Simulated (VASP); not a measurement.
# NbRu (P4/mmm) in VASP: further runs

The runs below take NbRu through single point, with r2SCAN.

Everything below comes from runs of VASP 6.6.1. Logs are shortened: lines on timing, memory, paths and dates and some standing lists are left out, and cuts for length are marked.

### 1 The cell of the first run

It takes space group P4/mmm (No. 123, tetragonal). Conventional cell: a = 3.184 Å, b = 3.184 Å, c = 3.602 Å, α = 90.00°, β = 90.00°, γ = 90.00°. Nb (site symmetry 4/mmm) has 8 Ru at 2.88 Å and 6 Nb at 3.18 to 3.60 Å within 3.8 Å. Within 3.8 Å of Ru (site symmetry 4/mmm) lie 8 Nb at 2.88 Å and 6 Ru at 3.18 to 3.60 Å.

### 2 Single point, r2SCAN (strain +0.1312 x Voigt [0, 1, 0, 0, 0, 0])

POSCAR

```
NbRu
1.0
    3.1840000000      0.0000000000      0.0000000000
    0.0000000000      3.6017408000      0.0000000000
    0.0000000000      0.0000000000      3.1840000000
Nb Ru
1 1
Direct
    0.0000000000      0.0000000000      0.0000000000
    0.5000000000      0.5000000000      0.5000000000
```

INCAR.step1

```
SYSTEM = NbRu
PREC = Accurate
ENCUT = 520
ISMEAR = 0
SIGMA = 0.15
LREAL = .False.
LASPH = .True.
NELM = 100
NBANDS = 20
GGA = PE
ALGO = Normal
EDIFF = 1E-4
LWAVE = .True.
LCHARG = .False.
```

INCAR.step2

```
SYSTEM = NbRu
PREC = Accurate
ENCUT = 520
EDIFF = 1E-7
ISMEAR = 0
SIGMA = 0.15
LREAL = .False.
LASPH = .True.
NELM = 100
ALGO = Normal
ISIF = 2
LWAVE = .False.
LCHARG = .False.
METAGGA = R2SCAN
LMIXTAU = .True.
NBANDS = 20
ISTART = 1
```

KPOINTS

```
regular mesh
0
Gamma
  16 16 16
  0 0 0
```

Potentials or basis: VASP PAW PBE potentials, release 64 (Nb_sv, Ru_pv).

Started as:

```
$ cat potpaw_PBE.64/Nb_sv/POTCAR potpaw_PBE.64/Ru_pv/POTCAR > POTCAR
$ cp INCAR.step1 INCAR
$ mpirun -np 1 vasp_std > vasp.out
$ cp INCAR.step2 INCAR
$ mpirun -np 1 vasp_std > vasp.out
```

OUTCAR:

```text
SYSTEM = NbRu
   PREC = Accurate
   ENCUT = 520
   EDIFF = 1E-7
   ISMEAR = 0
   LREAL = .False.
   LASPH = .True.
   NELM = 100
   ISIF = 2
   METAGGA = R2SCAN
   ISTART = 1

 ion  position               nearest neighbor table
   1  0.000  0.000  0.000-   2 2.88   2 2.88   2 2.88   2 2.88   2 2.88   2 2.88   2 2.88   2 2.88

   2  0.500  0.500  0.500-   1 2.88   1 2.88   1 2.88   1 2.88   1 2.88   1 2.88   1 2.88   1 2.88

  LATTYP: Found a simple tetragonal cell.
 ALAT       =     3.1840000000
 C/A-ratio  =     1.1312000000

  Lattice vectors:

 A1 = (  -3.1840000000,   0.0000000000,   0.0000000000)
 A2 = (   0.0000000000,   0.0000000000,   3.1840000000)
 A3 = (   0.0000000000,   3.6017408000,   0.0000000000)

Analysis of symmetry for initial positions (statically):
=====================================================================
 Subroutine PRICEL returns:
 Original cell was already a primitive cell.

 Routine SETGRP: Setting up the symmetry group for a
 simple tetragonal supercell.

 Subroutine GETGRP returns: Found 16 space group operations
 (whereof 16 operations were pure point group operations)
 out of a pool of 16 trial point group operations.

The static configuration has the point symmetry D_4h.

Analysis of symmetry for dynamics (positions and initial velocities):
=====================================================================
 Subroutine PRICEL returns:
 Original cell was already a primitive cell.

 Routine SETGRP: Setting up the symmetry group for a
 simple tetragonal supercell.

 Subroutine GETGRP returns: Found 16 space group operations
 (whereof 16 operations were pure point group operations)
 out of a pool of 16 trial point group operations.

The dynamic configuration has the point symmetry D_4h.

 Subroutine INISYM returns: Found 16 space group operations
 (whereof 16 operations are pure point group operations),
 and found     1 'primitive' translations

----------------------------------------------------------------------------------------

                                     Primitive cell

  volume of cell :      36.5139

  direct lattice vectors                    reciprocal lattice vectors
     3.184000000  0.000000000  0.000000000     0.314070352  0.000000000  0.000000000
     0.000000000  3.601740800  0.000000000     0.000000000  0.277643522  0.000000000
     0.000000000  0.000000000  3.184000000     0.000000000  0.000000000  0.314070352

  length of vectors
     3.184000000  3.601740800  3.184000000     0.314070352  0.277643522  0.314070352

[... 79 lines left out ...]
   NELM   =    100;   NELMIN=  2; NELMDL=  0     # of ELM steps
   EDIFF  = 0.1E-06   stopping-criterion for ELM
   LREAL  =      F    real-space projection
   EDIFFG = 0.1E-05   stopping-criterion for IOM
   NSW    =      0    number of steps for IOM
   IBRION =     -1    ionic relax: 0-MD 1-quasi-New 2-CG
   NFREE  =      0    steps in history (QN), initial steepest desc. (CG)
   ISIF   =      2    stress and relaxation
   ISYM   =      2    0-nonsym 1-usesym 2-fastsym
   POTIM  = 0.5000    time-step for ionic-motion
   TEBEG  =    0.0;   TEEND  =   0.0 temperature during run
   PSTRESS=    0.0 pullay stress
   NELECT =      27.0000    total number of electrons
   NUPDOWN=      -1.0000    fix difference up-down
   EMIN   =  10.00;   EMAX   =-10.00  energy-range for DOS
   EFERMI =   0.00;   METHOD = LEGACY
   ISMEAR =     0;   SIGMA  =   0.15  broadening in eV -4-tet -1-fermi 0-gaus
   EFERMI_NEDOS =   21; number of points for ismear=-14 and -15
   IALGO  =     38    algorithm
   IMIX   =      4    mixing-type and parameters
     AMIX     =   0.40;   BMIX     =  1.00
     AMIX_MAG =   1.60;   BMIX_MAG =  1.00
  volume/ion in A,a.u.               =      18.26       123.20
  Fermi-wavevector in a.u.,A,eV,Ry     =   1.480391  2.797534 29.817967  2.191559
  Thomas-Fermi vector in A             =   2.594431
   LORBIT       =      0    0 simple, 1 ext, 2 COOP (PROOUT), +10 PAW based schemes
   METAGGA = R2SCAN    functional components
   LHFCALC =     F    Hartree Fock is set to
   AEXX    =    0.0000 exact exchange contribution
   IVDW    =     0    specifies the selected vdW correction
   LEPSILON=     F    determine dielectric tensor
   LRPA    =     F    only Hartree local field effects (RPA)
 non-spin polarized calculation
 Gauss-broadening in eV      SIGMA  =   0.15
  energy-cutoff  :      520.00
  volume of cell :       36.51
 maximum number of plane-waves:      1008
 NGX is ok and might be reduce to    24
   NGX = 11   NGY = 13   NGZ = 11

 number of electron      27.0000000 magnetization

 Free energy of the ion-electron system (eV)
  ---------------------------------------------------
  ext. energy  EPLUGINS =         0.00000000
  ---------------------------------------------------
  free energy    TOTEN  =       -50.29442234 eV

  energy without entropy =      -50.26562203  energy(sigma->0) =      -50.28002218

 E-fermi :  10.1818     XC(G=0): -13.5081

 val. band max:       10.1803172988   @ k =   0.3750   0.3750   0.1875
 cond. band min:      10.1832922892   @ k =   0.3125   0.2500   0.0625
 fundamental gap:      0.0029749904
 Fermi energy:        10.1818302397

 k-point     1 :       0.0000    0.0000    0.0000
  band No.  band energies     occupation
      1     -47.3368      2.00000
      2     -33.8286      2.00000
      3     -33.8026      2.00000
      4     -33.8026      2.00000
      5     -22.5419      2.00000
      6     -22.4199      2.00000
[... 541 lines left out ...]
     19      15.8303      0.00000
     20      18.9961      0.00000

 [... further k-points ...]

------------------------ aborting loop because EDIFF is reached ----------------------------------------

  FORCE on cell =-STRESS in cart. coord.  units (eV):
  Direction    XX          YY          ZZ          XY          YZ          ZX
  --------------------------------------------------------------------------------------
  -------------------------------------------------------------------------------------
  Total       -5.8811404     -6.2658020     -5.8811404      0.0000000      0.0000000      0.0000000
  in kB     -258.0557599   -274.9341424   -258.0557599      0.0000000      0.0000000      0.0000000
  external PRESSURE =    -263.6818874 kB  Pullay stress =       0.0000000 kB

 VOLUME and BASIS-vectors are now :
 -----------------------------------------------------------------------------
  energy-cutoff  :      520.00
  volume of cell :       36.51
      direct lattice vectors                 reciprocal lattice vectors
     3.184000000  0.000000000  0.000000000     0.314070352  0.000000000  0.000000000
     0.000000000  3.601740800  0.000000000     0.000000000  0.277643522  0.000000000
     0.000000000  0.000000000  3.184000000     0.000000000  0.000000000  0.314070352

 POSITION                                       TOTAL-FORCE (eV/Angst)
 -----------------------------------------------------------------------------------
      0.00000      0.00000      0.00000         0.000000      0.000000      0.000000
      1.59200      1.80087      1.59200         0.000000      0.000000      0.000000
 -----------------------------------------------------------------------------------
    total drift:                                0.000000      0.000000     -0.000000

  FREE ENERGIE OF THE ION-ELECTRON SYSTEM (eV)
  ---------------------------------------------------
  free  energy   TOTEN  =       -50.2944223370 eV

  energy  without entropy=      -50.2656220295  energy(sigma->0) =      -50.28002218
```

OUTCAR.step1:

```text
SYSTEM = NbRu
   PREC = Accurate
   ENCUT = 520
   ISMEAR = 0
   LREAL = .False.
   LASPH = .True.
[... 776 lines left out ...]
      0.00000      0.00000      0.00000         0.000000      0.000000      0.000000
      1.59200      1.80087      1.59200         0.000000      0.000000      0.000000
 -----------------------------------------------------------------------------------
    total drift:                                0.000000      0.000000     -0.000000

  FREE ENERGIE OF THE ION-ELECTRON SYSTEM (eV)
  ---------------------------------------------------
  free  energy   TOTEN  =       -19.4760308106 eV

  energy  without entropy=      -19.4441236687  energy(sigma->0) =      -19.46007724
```

Run time: 23 min. Hardware: 1 thread of AMD EPYC 7R43 (Zen 3), shared host; peak memory 0.36 GiB.

What came out:

| Quantity | Value |
| --- | --- |
| Free energy | -50.2944 eV |
| Pressure | -26.4 GPa |
| Band gap on the k mesh | zero (an odd number of electrons rules out a gap without spin polarisation) |

Caveat: the cell differs from its parent crystal (strain +0.1312 x Voigt [0, 1, 0, 0, 0, 0]); the cell stands under tension; the PAW data sets were made with another functional, which shifts forces and pressure a little.

### 3 Single point, r2SCAN (strain +0.1500 x Voigt [0, 1, 0, 0, 0, 0])

POSCAR, as its differences from that of step 2:

```diff
@@ -3,3 +3,3 @@
     3.1840000000      0.0000000000      0.0000000000
-    0.0000000000      3.6017408000      0.0000000000
+    0.0000000000      3.6616000000      0.0000000000
     0.0000000000      0.0000000000      3.1840000000
```

INCAR.step1

```
SYSTEM = NbRu
  PREC = Accurate
  ENCUT = 520
  ISMEAR = 0
  SIGMA = 0.15
  LREAL = .FALSE.
  LASPH = .TRUE.
  NELM = 100
  NBANDS = 20
  GGA = PE
  ALGO = Normal
  EDIFF = 1E-4
  LWAVE = .TRUE.
  LCHARG = .FALSE.
```

INCAR.step2

```
SYSTEM = NbRu
  PREC = Accurate
  ENCUT = 520
  EDIFF = 1E-6
  ISMEAR = 0
  SIGMA = 0.15
  LREAL = .FALSE.
  LASPH = .TRUE.
  NELM = 100
  ALGO = Normal
  ISIF = 2
  LWAVE = .FALSE.
  LCHARG = .FALSE.
  METAGGA = R2SCAN
  LMIXTAU = .TRUE.
  NBANDS = 20
  ISTART = 1
```

KPOINTS

```
regular mesh
0
G
  16 16 16
  0 0 0
```

Potentials or basis: VASP PAW PBE potentials, release 64 (Nb_sv, Ru_pv).

Started as:

```
$ cat potpaw_PBE.64/Nb_sv/POTCAR potpaw_PBE.64/Ru_pv/POTCAR > POTCAR
$ cp INCAR.step1 INCAR
$ mpirun -np 1 vasp_std > vasp.out
$ cp INCAR.step2 INCAR
$ mpirun -np 1 vasp_std > vasp.out
```

Run time: 24 min. Hardware: 1 thread of AMD EPYC 7R43 (Zen 3), shared host; peak memory 0.36 GiB.

The run converged. Its results:

```yaml
Free_energy: -50.1842 eV
Pressure: -28.3 GPa
Band_gap_on_the_k_mesh: zero (an odd number of electrons rules out a gap without spin polarisation)
```

Stress tensor (GPa, compression positive):
```
-27.08   0.00   0.00
  0.00 -30.81   0.00
  0.00   0.00 -27.08
```

Levels at points of the mesh, in eV from the Fermi level:
| k point | band 10 | band 11 | band 12 | band 13 | band 14 | band 15 | band 16 | band 17 |
| --- | --- | --- | --- | --- | --- | --- | --- | --- |
| (0.00, 0.00, 0.00) | -4.38 | -1.88 | -1.88 | -0.99 | 0.24 | 1.56 | 3.09 | 3.18 |
| (0.50, 0.00, 0.00) | -2.64 | -2.17 | -1.50 | -1.38 | -0.89 | -0.80 | 0.46 | 1.71 |
| (0.00, 0.50, 0.00) | -2.94 | -1.98 | -1.33 | -1.33 | -0.52 | -0.09 | 0.69 | 0.69 |
| (0.50, 0.50, 0.00) | -2.63 | -2.57 | -0.75 | 0.62 | 0.71 | 0.75 | 0.77 | 3.07 |
| (0.50, 0.00, 0.50) | -3.81 | -3.81 | 0.58 | 1.19 | 1.66 | 1.66 | 2.51 | 3.38 |
| (0.50, 0.50, 0.50) | -2.77 | -2.69 | -2.09 | -2.09 | -0.19 | 0.60 | 2.66 | 3.66 |

Caveat: the cell differs from its parent crystal (strain +0.1500 x Voigt [0, 1, 0, 0, 0, 0]); the cell stands under tension; the PAW data sets were made with another functional, which shifts forces and pressure a little.

### 4 Single point, r2SCAN (strain +0.1125 x Voigt [0, 1, 0, 0, 0, 0])

POSCAR, as its differences from that of step 3:

```diff
@@ -3,3 +3,3 @@
     3.1840000000      0.0000000000      0.0000000000
-    0.0000000000      3.6616000000      0.0000000000
+    0.0000000000      3.5422000000      0.0000000000
     0.0000000000      0.0000000000      3.1840000000
```

INCAR.step1

```
SYSTEM = NbRu
PREC     = Accurate       ! precision mode
ENCUT    = 520            ! plane-wave cutoff, eV
ISMEAR   = 0              ! smearing method
SIGMA    = 0.15           ! smearing width, eV
LREAL    = .FALSE.        ! projectors in reciprocal space
LASPH    = .TRUE.         ! aspherical terms in the spheres
NELM     = 100            ! most SCF steps
NBANDS   = 20             ! bands
GGA      = PE             ! functional
ALGO     = Normal         ! electronic algorithm
EDIFF    = 1E-4           ! SCF threshold, eV
LWAVE    = .TRUE.         ! write WAVECAR
LCHARG   = .FALSE.        ! write CHGCAR
```

INCAR.step2

```
SYSTEM = NbRu
PREC     = Accurate       ! precision mode
ENCUT    = 520            ! plane-wave cutoff, eV
EDIFF    = 1E-6           ! SCF threshold, eV
ISMEAR   = 0              ! smearing method
SIGMA    = 0.15           ! smearing width, eV
LREAL    = .FALSE.        ! projectors in reciprocal space
LASPH    = .TRUE.         ! aspherical terms in the spheres
NELM     = 100            ! most SCF steps
ALGO     = Normal         ! electronic algorithm
ISIF     = 2              ! what is computed and relaxed
LWAVE    = .FALSE.        ! write WAVECAR
LCHARG   = .FALSE.        ! write CHGCAR
METAGGA  = R2SCAN         ! meta-GGA
LMIXTAU  = .TRUE.       
NBANDS   = 20             ! bands
ISTART   = 1
```

KPOINTS is that of step 3.

Started as:

```
$ cat potpaw_PBE.64/Nb_sv/POTCAR potpaw_PBE.64/Ru_pv/POTCAR > POTCAR
$ cp INCAR.step1 INCAR
$ mpirun -np 1 vasp_std > vasp.out
$ cp INCAR.step2 INCAR
$ mpirun -np 1 vasp_std > vasp.out
```

Wall time 4.8 min (1 thread of Intel Xeon 6975P-C (Granite Rapids), shared host); peak memory 0.38 GiB.

It converged, with:

```yaml
Free_energy: -50.3914 eV
Pressure: -24.2 GPa
Band_gap_on_the_k_mesh: zero (an odd number of electrons rules out a gap without spin polarisation)
```

Stress tensor (GPa, compression positive):
```
-24.31   0.00   0.00
  0.00 -24.08   0.00
  0.00   0.00 -24.31
```

Levels at points of the mesh, in eV from the Fermi level:
```
           k point  band 9  band 10  band 11  band 12  band 13  band 14  band 15  band 16  band 17  band 18
(0.00, 0.00, 0.00)   -4.94    -4.76    -2.07    -2.07    -1.34     0.35     1.47     3.13     3.21     3.21
(0.50, 0.00, 0.00)   -3.64    -2.94    -2.27    -1.75    -1.62    -1.06    -0.73     0.28     1.58     1.66
(0.00, 0.50, 0.00)   -4.19    -3.19    -2.11    -1.58    -1.58    -0.77     0.08     0.47     0.47     2.17
(0.50, 0.50, 0.00)   -4.92    -3.01    -2.95    -0.66     0.54     0.67     0.77     0.77     3.07     3.24
(0.50, 0.00, 0.50)   -4.97    -3.96    -3.96     0.37     0.98     1.44     1.44     2.28     3.46     3.46
(0.50, 0.50, 0.50)   -3.01    -3.01    -2.80    -2.32    -2.32    -0.21     0.40     2.81     3.59     7.11
```

Caveat: the cell differs from its parent crystal (strain +0.1125 x Voigt [0, 1, 0, 0, 0, 0]); the cell stands under tension; the PAW data sets were made with another functional, which shifts forces and pressure a little.

(Continued in part 2 of 2.)
